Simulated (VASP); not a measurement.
# CsCaF3 (Pm-3m) in VASP: further runs, part 2 of 2

VASP 6.6.1. The steps go on from the part before.

### 4 Single point, r2SCAN (19.54 Å³/atom)

This run uses another cell than the first one, of 19.54 Å³/atom.

POSCAR

```
CsCaF3
1.0
    4.6058485414      0.0000000000      0.0000000000
    0.0000000000      4.6058485414      0.0000000000
    0.0000000000      0.0000000000      4.6058485414
Cs Ca F
1 1 3
Direct
    0.0000000000      0.0000000000      0.0000000000
    0.5000000000      0.5000000000      0.5000000000
    0.0000000000      0.5000000000      0.5000000000
    0.5000000000      0.0000000000      0.5000000000
    0.5000000000      0.5000000000      0.0000000000
```

INCAR.step1

```
  ALGO = Normal
  EDIFF = 1E-4
  ENCUT = 520
  GGA = PE
  ISMEAR = 0
  LASPH = True
  LCHARG = False
  LREAL = False
  LWAVE = True
  NBANDS = 28
  NELM = 80
  PREC = Accurate
  SIGMA = 0.02
```

INCAR.step2

```
  ALGO = Normal
  EDIFF = 1E-7
  ENCUT = 520
  ISIF = 2
  ISMEAR = 0
  ISTART = 1
  LASPH = True
  LCHARG = True
  LELF = True
  LMIXTAU = True
  LREAL = False
  LVHAR = True
  LWAVE = False
  METAGGA = R2SCAN
  NBANDS = 28
  NELM = 80
  PREC = Accurate
  SIGMA = 0.02
```

KPOINTS

```
k-points
0
Gamma
  6 6 6
```

Potentials or basis: VASP PAW PBE potentials, release 64 (Cs_sv, Ca_sv, F).

The run is started by

```sh
cat potpaw_PBE.64/Cs_sv/POTCAR potpaw_PBE.64/Ca_sv/POTCAR potpaw_PBE.64/F/POTCAR > POTCAR
cp INCAR.step1 INCAR
mpirun -np 1 vasp_std > vasp.out
cp INCAR.step2 INCAR
mpirun -np 1 vasp_std > vasp.out
```

OUTCAR:

```text
EDIFF = 1E-7
   ENCUT = 520
   ISIF = 2
   ISMEAR = 0
   ISTART = 1
   LASPH = True
   LREAL = False
   METAGGA = R2SCAN
   NELM = 80
   PREC = Accurate

 ion  position               nearest neighbor table
   1  0.000  0.000  0.000-
   2  0.500  0.500  0.500-   3 2.30   4 2.30   5 2.30   5 2.30   4 2.30   3 2.30
   3  0.000  0.500  0.500-   2 2.30   2 2.30
   4  0.500  0.000  0.500-   2 2.30   2 2.30
   5  0.500  0.500  0.000-   2 2.30   2 2.30

  LATTYP: Found a simple cubic cell.
 ALAT       =     4.6058485414

  Lattice vectors:

 A1 = (   4.6058485414,   0.0000000000,   0.0000000000)
 A2 = (   0.0000000000,   4.6058485414,   0.0000000000)
 A3 = (   0.0000000000,   0.0000000000,   4.6058485414)

Analysis of symmetry for initial positions (statically):
=====================================================================
 Subroutine PRICEL returns:
 Original cell was already a primitive cell.

 Routine SETGRP: Setting up the symmetry group for a
 simple cubic supercell.

 Subroutine GETGRP returns: Found 48 space group operations
 (whereof 48 operations were pure point group operations)
 out of a pool of 48 trial point group operations.

The static configuration has the point symmetry O_h .

Analysis of symmetry for dynamics (positions and initial velocities):
=====================================================================
 Subroutine PRICEL returns:
 Original cell was already a primitive cell.

 Routine SETGRP: Setting up the symmetry group for a
 simple cubic supercell.

 Subroutine GETGRP returns: Found 48 space group operations
 (whereof 48 operations were pure point group operations)
 out of a pool of 48 trial point group operations.

The dynamic configuration has the point symmetry O_h .

 Subroutine INISYM returns: Found 48 space group operations
 (whereof 48 operations are pure point group operations),
 and found     1 'primitive' translations

----------------------------------------------------------------------------------------

                                     Primitive cell

  volume of cell :      97.7077

  direct lattice vectors                    reciprocal lattice vectors
     4.605848541  0.000000000  0.000000000     0.217115259  0.000000000  0.000000000
     0.000000000  4.605848541  0.000000000     0.000000000  0.217115259  0.000000000
     0.000000000  0.000000000  4.605848541     0.000000000  0.000000000  0.217115259

  length of vectors
     4.605848541  4.605848541  4.605848541     0.217115259  0.217115259  0.217115259

  position of ions in fractional coordinates (direct lattice)
     0.000000000  0.000000000  0.000000000
     0.500000000  0.500000000  0.500000000
     0.000000000  0.500000000  0.500000000
     0.500000000  0.000000000  0.500000000
     0.500000000  0.500000000  0.000000000

  ion indices of the primitive-cell ions
   primitive index   ion index
                 1           1
                 2           2
                 3           3
                 4           4
                 5           5

----------------------------------------------------------------------------------------

 KPOINTS: k-points

Automatic generation of k-mesh.
 Grid dimensions read from file:
 generate k-points for:    6    6    6

 Generating k-lattice:

  Cartesian coordinates                     Fractional coordinates (reciprocal lattice)
     0.036185877  0.000000000  0.000000000     0.166666667  0.000000000  0.000000000
     0.000000000  0.036185877  0.000000000     0.000000000  0.166666667  0.000000000
     0.000000000  0.000000000  0.036185877     0.000000000  0.000000000  0.166666667

  Length of vectors
     0.036185877  0.036185877  0.036185877

  Shift w.r.t. Gamma in fractional coordinates (k-lattice)
     0.000000000  0.000000000  0.000000000

 Subroutine IBZKPT returns following result:
 ===========================================

 Found     20 irreducible k-points:

 Following reciprocal coordinates:
            Coordinates               Weight
  0.000000  0.000000  0.000000      1.000000
  0.166667  0.000000  0.000000      6.000000
  0.333333  0.000000  0.000000      6.000000
  0.500000  0.000000  0.000000      3.000000
  0.166667  0.166667  0.000000     12.000000
  0.333333  0.166667  0.000000     24.000000
[... 12 lines left out ...]
  0.500000  0.500000  0.333333      6.000000
  0.500000  0.500000  0.500000      1.000000
   k-points           NKPTS =     20   k-points in BZ     NKDIM =     20   number of bands    NBANDS=     28
   number of dos      NEDOS =    301   number of ions     NIONS =      5
   total plane-waves  NPLWV =  46656
   dimension x,y,z NGX =    36 NGY =   36 NGZ =   36
   dimension x,y,z NGXF=    72 NGYF=   72 NGZF=   72
   ions per type =               1   1   3
   NGX,Y,Z   is equivalent  to a cutoff of  12.99, 12.99, 12.99 a.u.
   NGXF,Y,Z  is equivalent  to a cutoff of  25.99, 25.99, 25.99 a.u.
 SYSTEM =  unknown system
   PREC   = accura    normal or accurate (medium, high low for compatibility)
   ISTART =      1    job   : 0-new  1-cont  2-samecut
   ICHARG =      0    charge: 1-file 2-atom 10-const
   ISPIN  =      1    spin polarized calculation?
   LNONCOLLINEAR =      F non collinear calculations
   LSORBIT =      F    spin-orbit coupling
   LASPH  =      T    aspherical Exc in radial PAW
   ENCUT  =  520.0 eV  38.22 Ry    6.18 a.u.   8.56  8.56  8.56*2*pi/ulx,y,z
   NELM   =     80;   NELMIN=  2; NELMDL=  0     # of ELM steps
   EDIFF  = 0.1E-06   stopping-criterion for ELM
   LREAL  =      F    real-space projection
   EDIFFG = 0.1E-05   stopping-criterion for IOM
   NSW    =      0    number of steps for IOM
   IBRION =     -1    ionic relax: 0-MD 1-quasi-New 2-CG
   NFREE  =      0    steps in history (QN), initial steepest desc. (CG)
   ISIF   =      2    stress and relaxation
   ISYM   =      2    0-nonsym 1-usesym 2-fastsym
   POTIM  = 0.5000    time-step for ionic-motion
   TEBEG  =    0.0;   TEEND  =   0.0 temperature during run
   PSTRESS=    0.0 pullay stress
   NELECT =      40.0000    total number of electrons
   NUPDOWN=      -1.0000    fix difference up-down
   EMIN   =  10.00;   EMAX   =-10.00  energy-range for DOS
   EFERMI =   0.00;   METHOD = LEGACY
   ISMEAR =     0;   SIGMA  =   0.02  broadening in eV -4-tet -1-fermi 0-gaus
   EFERMI_NEDOS =   21; number of points for ismear=-14 and -15
   IALGO  =     38    algorithm
   IMIX   =      4    mixing-type and parameters
     AMIX     =   0.40;   BMIX     =  1.00
     AMIX_MAG =   1.60;   BMIX_MAG =  1.00
  volume/ion in A,a.u.               =      19.54       131.87
  Fermi-wavevector in a.u.,A,eV,Ry     =   1.215585  2.297122 20.104592  1.477646
  Thomas-Fermi vector in A             =   2.350967
   LORBIT       =      0    0 simple, 1 ext, 2 COOP (PROOUT), +10 PAW based schemes
   METAGGA = R2SCAN    functional components
   LHFCALC =     F    Hartree Fock is set to
   AEXX    =    0.0000 exact exchange contribution
   IVDW    =     0    specifies the selected vdW correction
   LEPSILON=     F    determine dielectric tensor
   LRPA    =     F    only Hartree local field effects (RPA)
 non-spin polarized calculation
 Gauss-broadening in eV      SIGMA  =   0.02
  energy-cutoff  :      520.00
  volume of cell :       97.71
 maximum number of plane-waves:      2666
 NGX is ok and might be reduce to    36
   NGX = 17   NGY = 17   NGZ = 17

 number of electron      40.0000045 magnetization

 Free energy of the ion-electron system (eV)
  ---------------------------------------------------
  ext. energy  EPLUGINS =         0.00000000
  ---------------------------------------------------
  free energy    TOTEN  =       -59.98434881 eV

  energy without entropy =      -59.98434881  energy(sigma->0) =      -59.98434881

 E-fermi :  -2.2958     XC(G=0):  -9.3287

 val. band max:       -2.4455955897   @ k =   0.5000   0.5000   0.5000
 cond. band min:       5.1818007529   @ k =   0.0000   0.0000   0.0000
 fundamental gap:      7.6273963426
 Fermi energy:        -2.2957751788

 k-point     1 :       0.0000    0.0000    0.0000
  band No.  band energies     occupation
      1     -39.6781      2.00000
      2     -22.7229      2.00000
      3     -22.5736      2.00000
      4     -22.5736      2.00000
      5     -20.2828      2.00000
      6     -19.8871      2.00000
[... 609 lines left out ...]
     27      10.3931      0.00000
     28      10.3931      0.00000

------------------------ aborting loop because EDIFF is reached ----------------------------------------

  FORCE on cell =-STRESS in cart. coord.  units (eV):
  Direction    XX          YY          ZZ          XY          YZ          ZX
  --------------------------------------------------------------------------------------
  -------------------------------------------------------------------------------------
  Total       -1.5703944     -1.5703944     -1.5703944      0.0000000      0.0000000     -0.0000000
  in kB      -25.7507779    -25.7507779    -25.7507779      0.0000000      0.0000000     -0.0000000
  external PRESSURE =     -25.7507779 kB  Pullay stress =       0.0000000 kB

 VOLUME and BASIS-vectors are now :
 -----------------------------------------------------------------------------
  energy-cutoff  :      520.00
  volume of cell :       97.71
      direct lattice vectors                 reciprocal lattice vectors
     4.605848541  0.000000000  0.000000000     0.217115259  0.000000000  0.000000000
     0.000000000  4.605848541  0.000000000     0.000000000  0.217115259  0.000000000
     0.000000000  0.000000000  4.605848541     0.000000000  0.000000000  0.217115259

 POSITION                                       TOTAL-FORCE (eV/Angst)
 -----------------------------------------------------------------------------------
      0.00000      0.00000      0.00000         0.000000      0.000000      0.000000
      2.30292      2.30292      2.30292         0.000000      0.000000      0.000000
      0.00000      2.30292      2.30292         0.000000      0.000000      0.000000
      2.30292      0.00000      2.30292         0.000000      0.000000      0.000000
      2.30292      2.30292      0.00000         0.000000      0.000000      0.000000
 -----------------------------------------------------------------------------------
    total drift:                                0.000000      0.000000      0.000000

  FREE ENERGIE OF THE ION-ELECTRON SYSTEM (eV)
  ---------------------------------------------------
  free  energy   TOTEN  =       -59.9843488111 eV

  energy  without entropy=      -59.9843488111  energy(sigma->0) =      -59.98434881
```

Wall time 2.8 min (1 thread of Intel Xeon Platinum 8488C (Sapphire Rapids), shared host); peak memory 0.24 GiB.

What came out:

| Property | Result |
| --- | --- |
| Free energy | -59.9843 eV |
| Pressure | -2.6 GPa |
| Band gap on the k mesh | 7.63 eV (least direct gap 7.69 eV) |

Levels at points of the mesh, in eV from the valence-band top:
| k point | band 16 | band 17 | band 18 | band 19 | band 20 | band 21 | band 22 | band 23 | band 24 | band 25 |
| --- | --- | --- | --- | --- | --- | --- | --- | --- | --- | --- |
| (0.00, 0.00, 0.00) | -0.35 | -0.35 | -0.06 | -0.06 | -0.06 | 7.63 | 8.70 | 8.70 | 9.14 | 9.14 |
| (0.50, 0.00, 0.00) | -0.47 | -0.37 | -0.37 | -0.25 | -0.25 | 9.23 | 9.58 | 9.61 | 10.11 | 10.11 |
| (0.50, 0.50, 0.00) | -0.62 | -0.52 | -0.21 | -0.21 | -0.01 | 9.29 | 9.63 | 9.63 | 9.75 | 11.11 |
| (0.50, 0.50, 0.50) | -0.51 | -0.51 | 0.00 | 0.00 | 0.00 | 9.50 | 9.50 | 9.50 | 10.57 | 10.57 |

Caveat: the PAW data sets were made with another functional, which shifts forces and pressure a little; spin-orbit coupling is left out, which moves the levels of the heavy elements. A k mesh can miss the band edges.

### 5 Overview

| cell | gap on the mesh (eV) | pressure (GPa) |
| --- | --- | --- |
| a = 4.472 Å, 5 atoms | 8.24 | 2.2 |
| a = 4.562 Å, 5 atoms | 7.82 | -1.3 |
| a = 4.606 Å, 5 atoms | 7.63 | -2.6 |

Alike in all rows: task single point; level r2SCAN; potentials or basis VASP PAW PBE potentials, release 64 (Cs_sv, Ca_sv, F); no spin polarisation; k mesh 6 × 6 × 6; cutoff (eV) 520; smearing gaussian 0.02 eV.

Caveats: the PAW data sets were made with another functional, which shifts forces and pressure a little; spin-orbit coupling is left out, which moves the levels of the heavy elements.

Total energies depend on the potentials used, so only differences within one code and one set of settings carry meaning.
